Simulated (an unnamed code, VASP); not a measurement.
# CO2 in two plane-wave programs, part 3 of 3

One calculation is typed for both programs; each brings its own data sets. How far apart do they land? The cell is taken from a series of runs on this material, whose earlier steps may have relaxed, scaled, displaced or heated it; both programs get it as it stands.

VASP 6.6.1 and the unnamed code.

So far: Starting point; VASP: zone-centre phonons, r2SCAN with rVV10.

### Step 3. The unnamed code: zone-centre phonons, r2SCAN with rVV10

Level of this step: the unnamed code beside VASP: Kohn-Sham DFT, plane waves, r2SCAN with rVV10 (unnamed code).

The unnamed code runs on its default PAW (the set named soft_2) files.

The same cell, functional and mesh now go to the unnamed code, which takes its cutoff from its data sets.

Contents of input.yaml:

```yaml
crystal:
  lattice:
    - [-1.9445807484, 1.9445807484, 2.9652363496]
    - [1.9445807484, -1.9445807484, 2.9652363496]
    - [1.9445807484, 1.9445807484, -2.9652363496]
  atoms:
    - { symbol: C, position: [0.75, 0.25, 0.5] }
    - { symbol: C, position: [0.0, 0.0, 0.0] }
    - { symbol: O, position: [0.7051437793, 0.125, 0.0801437793] }
    - { symbol: O, position: [0.0448562207, 0.625, 0.9198562207] }
    - { symbol: O, position: [0.375, 0.2948562207, 0.4198562207] }
    - { symbol: O, position: [0.875, 0.9551437793, 0.5801437793] }
kpoints:
  mp_grid: { grid: [8, 8, 8] }
hamiltonian:
  xc: r2scan
  dispersion: rvv10
scf:
  occupations: { method: fixed }
output:
  eigenvalues: true
phonons:
  method: fd
  supercell: [1, 1, 1]
```

Started as:

```console
$ dft run input.yaml --threads 4 --pin off --max-ram 14336MiB --backend cpu --events-out ev --progress --plain --runs-dir out
```

Numbers of over 12 decimals in the logs are rounded to 6 here.

The log of the run:

```text
Engine: dft, aarch64-unknown-linux-gnu
Pseudopotentials: kind: paw
Pseudopotential: C, paw, valence charge 4, recommended cutoff 500 eV (meta_gga), C.paw
Pseudopotential: O, paw, valence charge 6, recommended cutoff 500 eV (meta_gga), O.paw
Functional definition: r2SCAN+rVV10
  parameter k0 = 0.174
  parameter k1 = 0.065
  parameter a1 = 4.9479
  exchange = r2scan_x(k0 = k0, k1 = k1, a1 = a1)
  correlation = r2scan_c + rvv10(11.95, 0.0093)
Crystal: 6 atoms, lattice volume = 44.851 Å³
Basis set: ecut = 500 eV, 1147 PW (Γ), exchange–correlation on 180×180×180 points (125 copies of the dense FFT grid, shifted against one another)
Bands: 22, of which v1, the nominal top of the filled ones, is band 16 counted from 1 (15 counted from 0)
Symmetry: 8 space group operations
k-points: 59 of 512 (time reversal used)
Non-local potential: C, projectors of the file, l = 0: 2, l = 1: 2, l = 2: 1
Non-local potential: O, projectors of the file, l = 0: 2, l = 1: 2, l = 2: 1
PAW form: soft (Blöchl's): semilocal exchange-correlation on the pseudo side does not see the compensation charge
rVV10 density: all electrons in the spheres
PAW frozen core: C, regenerated for the run's functional (the file was generated under x = pbe(κ = 0.804, μ = 0.219515), c = pbe(β = 0.066725))
PAW frozen core: O, regenerated for the run's functional (the file was generated under x = pbe(κ = 0.804, μ = 0.219515), c = pbe(β = 0.066725))
PAW one-centre angular grid: C, 302 points (default); XC on 239 of its mesh's 2573 points in the sphere
PAW one-centre angular grid: O, 302 points (default); XC on 160 Gauss nodes
Initial density: superposition of atomic densities (neutral atoms: chi_scale 0, normalization atom), corrected by the library's trained network
Initial wavefunctions: pseudopotential atomic-orbital guess
Functional: x = r2scan, c = r2scan + rvv10(b = 11.95, C = 0.0093); τ floored in thin density (d = 2e-4 eV/Å³)
SCF iter   1: F=—  HF=-2771.537160 eV  |F-HF|=—  |Δ(HF+E_count)|=         —  Δρ=1.64e-2  dr2=9.85e-2  dr2_τ=7.11e-1  ethr=1.77e-3  ⟨swp⟩=5.3  Hψ=5236  notcnv=0  defer=226
preconditioner: auto → none  [insulator: Δε(μ)=8.684 eV  Ē_g=20.687 eV  n_scr=14 (ndim 8)  ℏωp=31.4 eV  f_vac=0.023  ε∞_Penn≈3.3]
SCF iter   2: F=—  HF=-2771.647940 eV  |F-HF|=—  |Δ(HF+E_count)|=   1.11e-1  Δρ=7.10e-3  dr2=6.05e-3  dr2_τ=4.31e-3  ethr=3.08e-4  ⟨swp⟩=2.1  Hψ=2754  notcnv=0  defer=220
SCF iter   3: F=—  HF=-2771.647598 eV  |F-HF|=—  |Δ(HF+E_count)|=   3.42e-4  Δρ=2.87e-3  dr2=1.02e-3  dr2_τ=1.67e-4  ethr=1.89e-5  ⟨swp⟩=2.0  Hψ=2018  notcnv=0  defer=234
SCF iter   4: F=—  HF=-2771.647776 eV  |F-HF|=—  |Δ(HF+E_count)|=   1.78e-4  Δρ=6.93e-4  dr2=4.52e-5  dr2_τ=1.10e-5  ethr=3.18e-6  ⟨swp⟩=2.1  Hψ=2012  notcnv=0  defer=234
SCF iter   5: F=—  HF=-2771.647799 eV  |F-HF|=—  |Δ(HF+E_count)|=   2.25e-5  Δρ=7.59e-5  dr2=7.04e-7  dr2_τ=1.35e-7  ethr=1.41e-7  ⟨swp⟩=2.9  Hψ=2127  notcnv=0  defer=125
SCF iter   6: F=—  HF=-2771.647802 eV  |F-HF|=—  |Δ(HF+E_count)|=   2.94e-6  Δρ=8.92e-6  dr2=9.60e-9  dr2_τ=1.59e-9  ethr=2.20e-9  ⟨swp⟩=3.0  Hψ=2302  notcnv=0  defer=114
SCF iter   7: F=—  HF=-2771.647802 eV  |F-HF|=—  |Δ(HF+E_count)|=   9.73e-9  Δρ=1.05e-6  dr2=2.29e-10  dr2_τ=3.04e-11  ethr=3.00e-11  ⟨swp⟩=2.0  Hψ=2058  notcnv=0  defer=114
SCF iter   8: F=-2771.647802 eV  HF=-2771.647802 eV  |F-HF|=1.36e-12  |Δ(HF+E_count)|=  4.09e-11  Δρ=6.73e-8  dr2=7.90e-13  dr2_τ=1.25e-13  ethr=1.00e-12  ⟨swp⟩=10.9  Hψ=6704  notcnv=0
SCF 1 converged in 8 iterations: F = -2771.647802 eV  dr2 = 7.90e-13
  greatest PAW one-centre occupation: 0.873 electrons in one spin orbital (limit 2), on the O atom at site 5 (counted from 0), in its partial waves of l = 0
rVV10 density: all electrons in the spheres
Initial density: handed on by an earlier stage of this run
Initial wavefunctions: those handed on with the density
iter 1 solved again at ethr=1.00e-12 eV; its pass at ethr=3.10e-3 eV (dr2=7.67e-13 eV) is discarded
SCF iter   1: F=—  HF=-2771.647802 eV  |F-HF|=—  |Δ(HF+E_count)|=         —  Δρ=6.72e-8  dr2=7.88e-13  dr2_τ=1.25e-13  ethr=1.00e-12  ⟨swp⟩=2.2  Hψ=5777  notcnv=0
preconditioner: auto → none  [insulator: Δε(μ)=8.559 eV  Ē_g=20.568 eV  n_scr=14 (ndim 8)  ℏωp=31.4 eV  f_vac=0.023  ε∞_Penn≈3.3]
[...]
SCF 2 converged in 2 iterations: F = -2771.647802 eV  dr2 = 1.12e-13
  greatest PAW one-centre occupation: 0.873 electrons in one spin orbital (limit 2), on the O atom at site 2 (counted from 0), in its partial waves of l = 0
Symmetry: 1 space group operations
k-points: 260 of 512 (time reversal used)
rVV10 density: all electrons in the spheres
[...]
SCF 4 converged in 4 iterations: F = -2771.647686 eV  dr2 = 3.60e-12
  greatest PAW one-centre occupation: 0.873 electrons in one spin orbital (limit 2), on the O atom at site 3 (counted from 0), in its partial waves of l = 0
rVV10 density: all electrons in the spheres
[...]
preconditioner: auto → none  [insulator: Δε(μ)=8.556 eV  Ē_g=20.571 eV  n_scr=14 (ndim 8)  ℏωp=31.4 eV  f_vac=0.023  ε∞_Penn≈3.3]
[...]
SCF 5 converged in 7 iterations: F = -2771.647700 eV  dr2 = 5.78e-12
rVV10 density: all electrons in the spheres
[...]
preconditioner: auto → none  [insulator: Δε(μ)=8.556 eV  Ē_g=20.568 eV  n_scr=14 (ndim 8)  ℏωp=31.4 eV  f_vac=0.023  ε∞_Penn≈3.3]
[...]
SCF 6 converged in 5 iterations: F = -2771.647700 eV  dr2 = 1.23e-12
  greatest PAW one-centre occupation: 0.873 electrons in one spin orbital (limit 2), on the O atom at site 4 (counted from 0), in its partial waves of l = 0
rVV10 density: all electrons in the spheres
[...]
preconditioner: auto → none  [insulator: Δε(μ)=8.554 eV  Ē_g=20.565 eV  n_scr=14 (ndim 8)  ℏωp=31.4 eV  f_vac=0.023  ε∞_Penn≈3.3]
[...]
SCF iter   5: F=—  HF=-2771.647717 eV  |F-HF|=—  |Δ(HF+E_count)|=   6.65e-9  Δρ=4.02e-6  dr2=2.98e-9  dr2_τ=7.03e-10  ethr=5.83e-11  ⟨swp⟩=2.0  Hψ=8831  notcnv=0  defer=510
SCF iter   6: F=—  HF=-2771.647717 eV  |F-HF|=—  |Δ(HF+E_count)|=  6.59e-10  Δρ=1.12e-6  dr2=1.47e-10  dr2_τ=2.90e-11  ethr=9.30e-12  ⟨swp⟩=2.0  Hψ=8323  notcnv=0  defer=510
SCF iter   7: F=—  HF=-2771.647717 eV  |F-HF|=—  |Δ(HF+E_count)|=  1.28e-10  Δρ=3.94e-7  dr2=3.94e-11  dr2_τ=6.69e-12  ethr=1.00e-12  ⟨swp⟩=2.1  Hψ=8979  notcnv=0  defer=510
SCF iter   8: F=-2771.647717 eV  HF=-2771.647717 eV  |F-HF|=0.00e0  |Δ(HF+E_count)|=  2.27e-12  Δρ=8.86e-8  dr2=9.78e-13  dr2_τ=1.86e-13  ethr=1.00e-12  ⟨swp⟩=5.5  Hψ=27627  notcnv=0
SCF 7 converged in 8 iterations: F = -2771.647717 eV  dr2 = 9.78e-13
rVV10 density: all electrons in the spheres
iter 1 solved again at ethr=2.80e-11 eV; its pass at ethr=3.10e-3 eV (dr2=8.96e-9 eV) is discarded
SCF iter   1: F=—  HF=-2771.647716 eV  |F-HF|=—  |Δ(HF+E_count)|=         —  Δρ=8.52e-6  dr2=5.92e-9  dr2_τ=4.12e-8  ethr=2.80e-11  ⟨swp⟩=3.2  Hψ=27935  notcnv=0  defer=510
preconditioner: auto → none  [insulator: Δε(μ)=8.560 eV  Ē_g=20.574 eV  n_scr=14 (ndim 8)  ℏωp=31.4 eV  f_vac=0.023  ε∞_Penn≈3.3]
SCF iter   2: F=—  HF=-2771.647716 eV  |F-HF|=—  |Δ(HF+E_count)|=   5.45e-9  Δρ=4.01e-6  dr2=1.17e-9  dr2_τ=3.58e-10  ethr=1.85e-11  ⟨swp⟩=2.0  Hψ=8911  notcnv=0  defer=510
SCF iter   3: F=—  HF=-2771.647716 eV  |F-HF|=—  |Δ(HF+E_count)|=  4.17e-10  Δρ=1.87e-6  dr2=2.46e-10  dr2_τ=1.03e-10  ethr=3.65e-12  ⟨swp⟩=2.0  Hψ=8554  notcnv=0  defer=510
SCF iter   4: F=—  HF=-2771.647716 eV  |F-HF|=—  |Δ(HF+E_count)|=  1.32e-10  Δρ=3.28e-7  dr2=8.63e-12  dr2_τ=3.35e-12  ethr=1.00e-12  ⟨swp⟩=2.4  Hψ=8486  notcnv=0  defer=510
SCF iter   5: F=-2771.647716 eV  HF=-2771.647716 eV  |F-HF|=4.55e-13  |Δ(HF+E_count)|=  6.82e-12  Δρ=9.96e-8  dr2=1.52e-12  dr2_τ=3.84e-13  ethr=1.00e-12  ⟨swp⟩=6.0  Hψ=24418  notcnv=0
SCF 8 converged in 5 iterations: F = -2771.647716 eV  dr2 = 1.52e-12
SCF converged after 2 iterations
Free energy (F): -2771.647802 eV
Harris-Foulkes:  -2771.647802 eV  (|F-HF|=0.00e0)
Internal energy: -2771.647802 eV  (E = F + TS)
E sigma→0 (E₀):  -2771.647802 eV
Fermi energy:    5.110519 eV
--- Per-component energies (eV) ---
  E_band       = -126.065215
  E_kinetic    = 887.854307
  E_local      = -1712.246193  (includes V_loc(G=0)·N_el)
  E_nonlocal   = 241.449108
  E_hartree    = 566.975928
  E_xc         = -382.928769
  E_vxc        = -548.787422  (∫ρ·V_xc dr)
  E_paw        = -842.907817  (= ΣΔE_a)
  E_vpaw       = -162.978716  (= ΣTr[D̂ρ^β])
  E_aug_tail   = 0.003196  (compensation charges beyond the density's cutoff)
  E_vtau       = 34.688645  (kinetic-family band-sum trace: ∫τ·v_τ [+ j·A + Jᵃ·Aᵃ] dr)
  E_ewald      = -1529.670251
  E_core_change = -0.177311  (= ΣΔE_core)
  E_smearing   = -0.000000  (= −TS)
  E_closure    = 0.000000  (closes the sum)
  Σ components = -2771.647802   (vs F -2771.647802, Δ=0.00e0)
--- Forces (eV/Å), atoms counted from 1 ---
  atom   1  C     -0.00000000    -0.00000000     0.00000000
  atom   2  C     -0.00000000     0.00000000     0.00000000
  atom   3  O      0.00000000    -0.00009984     0.00000000
  atom   4  O      0.00000000     0.00009984    -0.00000000
  atom   5  O      0.00009984     0.00000000     0.00000000
  atom   6  O     -0.00009984    -0.00000000    -0.00000000
  max |Σ_I F_I| component: 8.24e-17 eV/Å
--- Band table (eV; the first three rows and the last of 59) ---
  k-point 0: bands = [... 12 lower, 3.7444, 4.3095, 4.3095, 4.7547, 13.6699, 15.4670, 15.6639, 15.6639, ... 2 higher]
  k-point 1: bands = [... 12 lower, 3.8837, 3.9793, 4.1959, 4.5729, 13.8832, 15.6130, 15.7937, 15.8573, ... 2 higher]
  k-point 2: bands = [... 12 lower, 3.8860, 3.9525, 4.2349, 4.4445, 14.2580, 15.4979, 16.3052, 16.3234, ... 2 higher]
  k-point 58: bands = [... 12 lower, 2.1646, 2.1646, 5.0630, 5.0630, 15.0319, 15.0319, 17.0680, 17.0680, ... 2 higher]
--- Phonons: 6 displaced members + reference (amplitude 0.0025 Å, Σ member SCF iterations 37) ---
  symmetry images taken by strict's conditions (phonons.symmetry_images: auto; settled by a nonlocal correlation, of whose share no term of the forces tells)
  ASR residual: 6.018e-4 → 0.000e0 eV/Å²; symmetrization residual: 1.832e-4 eV/Å²
  largest component of a force at the reference: 1.0e-4 eV/Å
  ASR residual per site (eV/Å²): 4.07e-4 4.07e-4 6.02e-4 6.02e-4 6.02e-4 6.02e-4
  Γ frequencies (cm⁻¹): 0.00 0.00 0.00 364.48 364.48 556.23 664.38 706.86 817.34 876.12 876.12 901.46 901.46 916.06 1086.63 1086.63 1091.06 1115.77
  density of states and harmonic sums: on the 19×19×22 q-mesh, interpolated from the force constants of a 1×1×1 supercell (no non-analytic term)
  largest difference from the sums on the solved wave vectors: F 2.01e-1 eV, S 4.59e-4 and C_V 2.58e-4 eV/K
  zero-point energy: 0.817470 eV/cell   skipped modes (ω ≤ 0): 3   left out of the sums: 2.10e-5 of the cell's modes: C_V's classical limit lies that fraction below 3 k_B per atom; for a crystal, a wire or a layer, F and S can be off by more, and a phonons.interpolated_qmesh denser along its periods is the remedy for the sampling
```

Wall time 1.9 min (4 threads of Arm Neoverse V1, shared host); peak memory 1 GiB.

In the SCF lines HF is the Harris–Foulkes energy and dr2 the Hartree energy of the density residual, in eV; the loop may stop once dr2 is under the threshold and the program's other checks hold. Hψ counts applications of the Hamiltonian.

### Step 4. Side by side

Known differences besides the potentials themselves: VASP keeps PBE cores, the unnamed code makes them for the functional; fixed occupations in the unnamed code, narrow Gaussian smearing in VASP; the cutoff is 500 eV in the unnamed code and 660 eV in VASP; VASP uses finite displacements, the unnamed code perturbation theory. Total energies have different zeros and are not compared.

The two programs side by side:

| quantity | unnamed code | VASP | difference |
| --- | --- | --- | --- |
| optical mode 1 to 2 (cm⁻¹) | 364.5 | 360.2 | +1.19 % |
| optical mode 3 (cm⁻¹) | 556.2 | 553.1 | +0.57 % |
| optical mode 4 (cm⁻¹) | 664.4 | 661.1 | +0.50 % |
| optical mode 5 (cm⁻¹) | 706.9 | 702.1 | +0.68 % |
| optical mode 6 (cm⁻¹) | 817.3 | 812.3 | +0.62 % |
| optical mode 7 to 8 (cm⁻¹) | 876.1 | 871.5 | +0.53 % |
| optical mode 9 to 10 (cm⁻¹) | 901.5 | 932.5 | -3.33 % |
| optical mode 11 (cm⁻¹) | 916.1 | 942.1 | -2.77 % |
| optical mode 12 to 13 (cm⁻¹) | 1086.6 | 1091.5 | -0.45 % |
| optical mode 14 (cm⁻¹) | 1091.1 | 1102.0 | -0.99 % |
| optical mode 15 (cm⁻¹) | 1115.8 | 1122.3 | -0.58 % |

Modes are paired by rising frequency, not by their patterns, so a pair may set unlike modes beside each other; they are those without the splitting of longitudinal modes.

### Step 5. Results

```yaml
r_m_s_difference_of_the_optical_zone_centre_modes_each_program_s_sorted_by_frequency_zone_centre_phonons_r2scan_with_rvv10: 14 cm⁻¹
difference_in_optical_mode_9_to_10_zone_centre_phonons_r2scan_with_rvv10: -3.3 %
```

**Reading.** The r.m.s. difference of the optical zone-centre modes, each program's sorted by frequency is 14 cm⁻¹ (zone-centre phonons, r2SCAN with rVV10). Among the rows given in per cent, the largest difference of the zone-centre phonons, r2SCAN with rVV10 pair is in optical mode 9 to 10, -3.3 %. 1 further pair of this series is not shown here. Such differences can come from data sets, numerical settings and the points named under the comparisons, not from the functional's error against experiment.

[Lines on the potential files, build, host, timing and source positions are cut from VASP's logs without a mark.]

[Logs are printed without paths, hosts, clocks, repeated set-up lines and the standing remarks that a program may print on its own settings, such as how far it seeks lower states.]

[Hosts, paths, dates, database ids (printed as entryN), source tags and the programs' standing remarks are cut or masked in the printed files.]

[VASP runs that did not converge can be left out without a line of their own.]
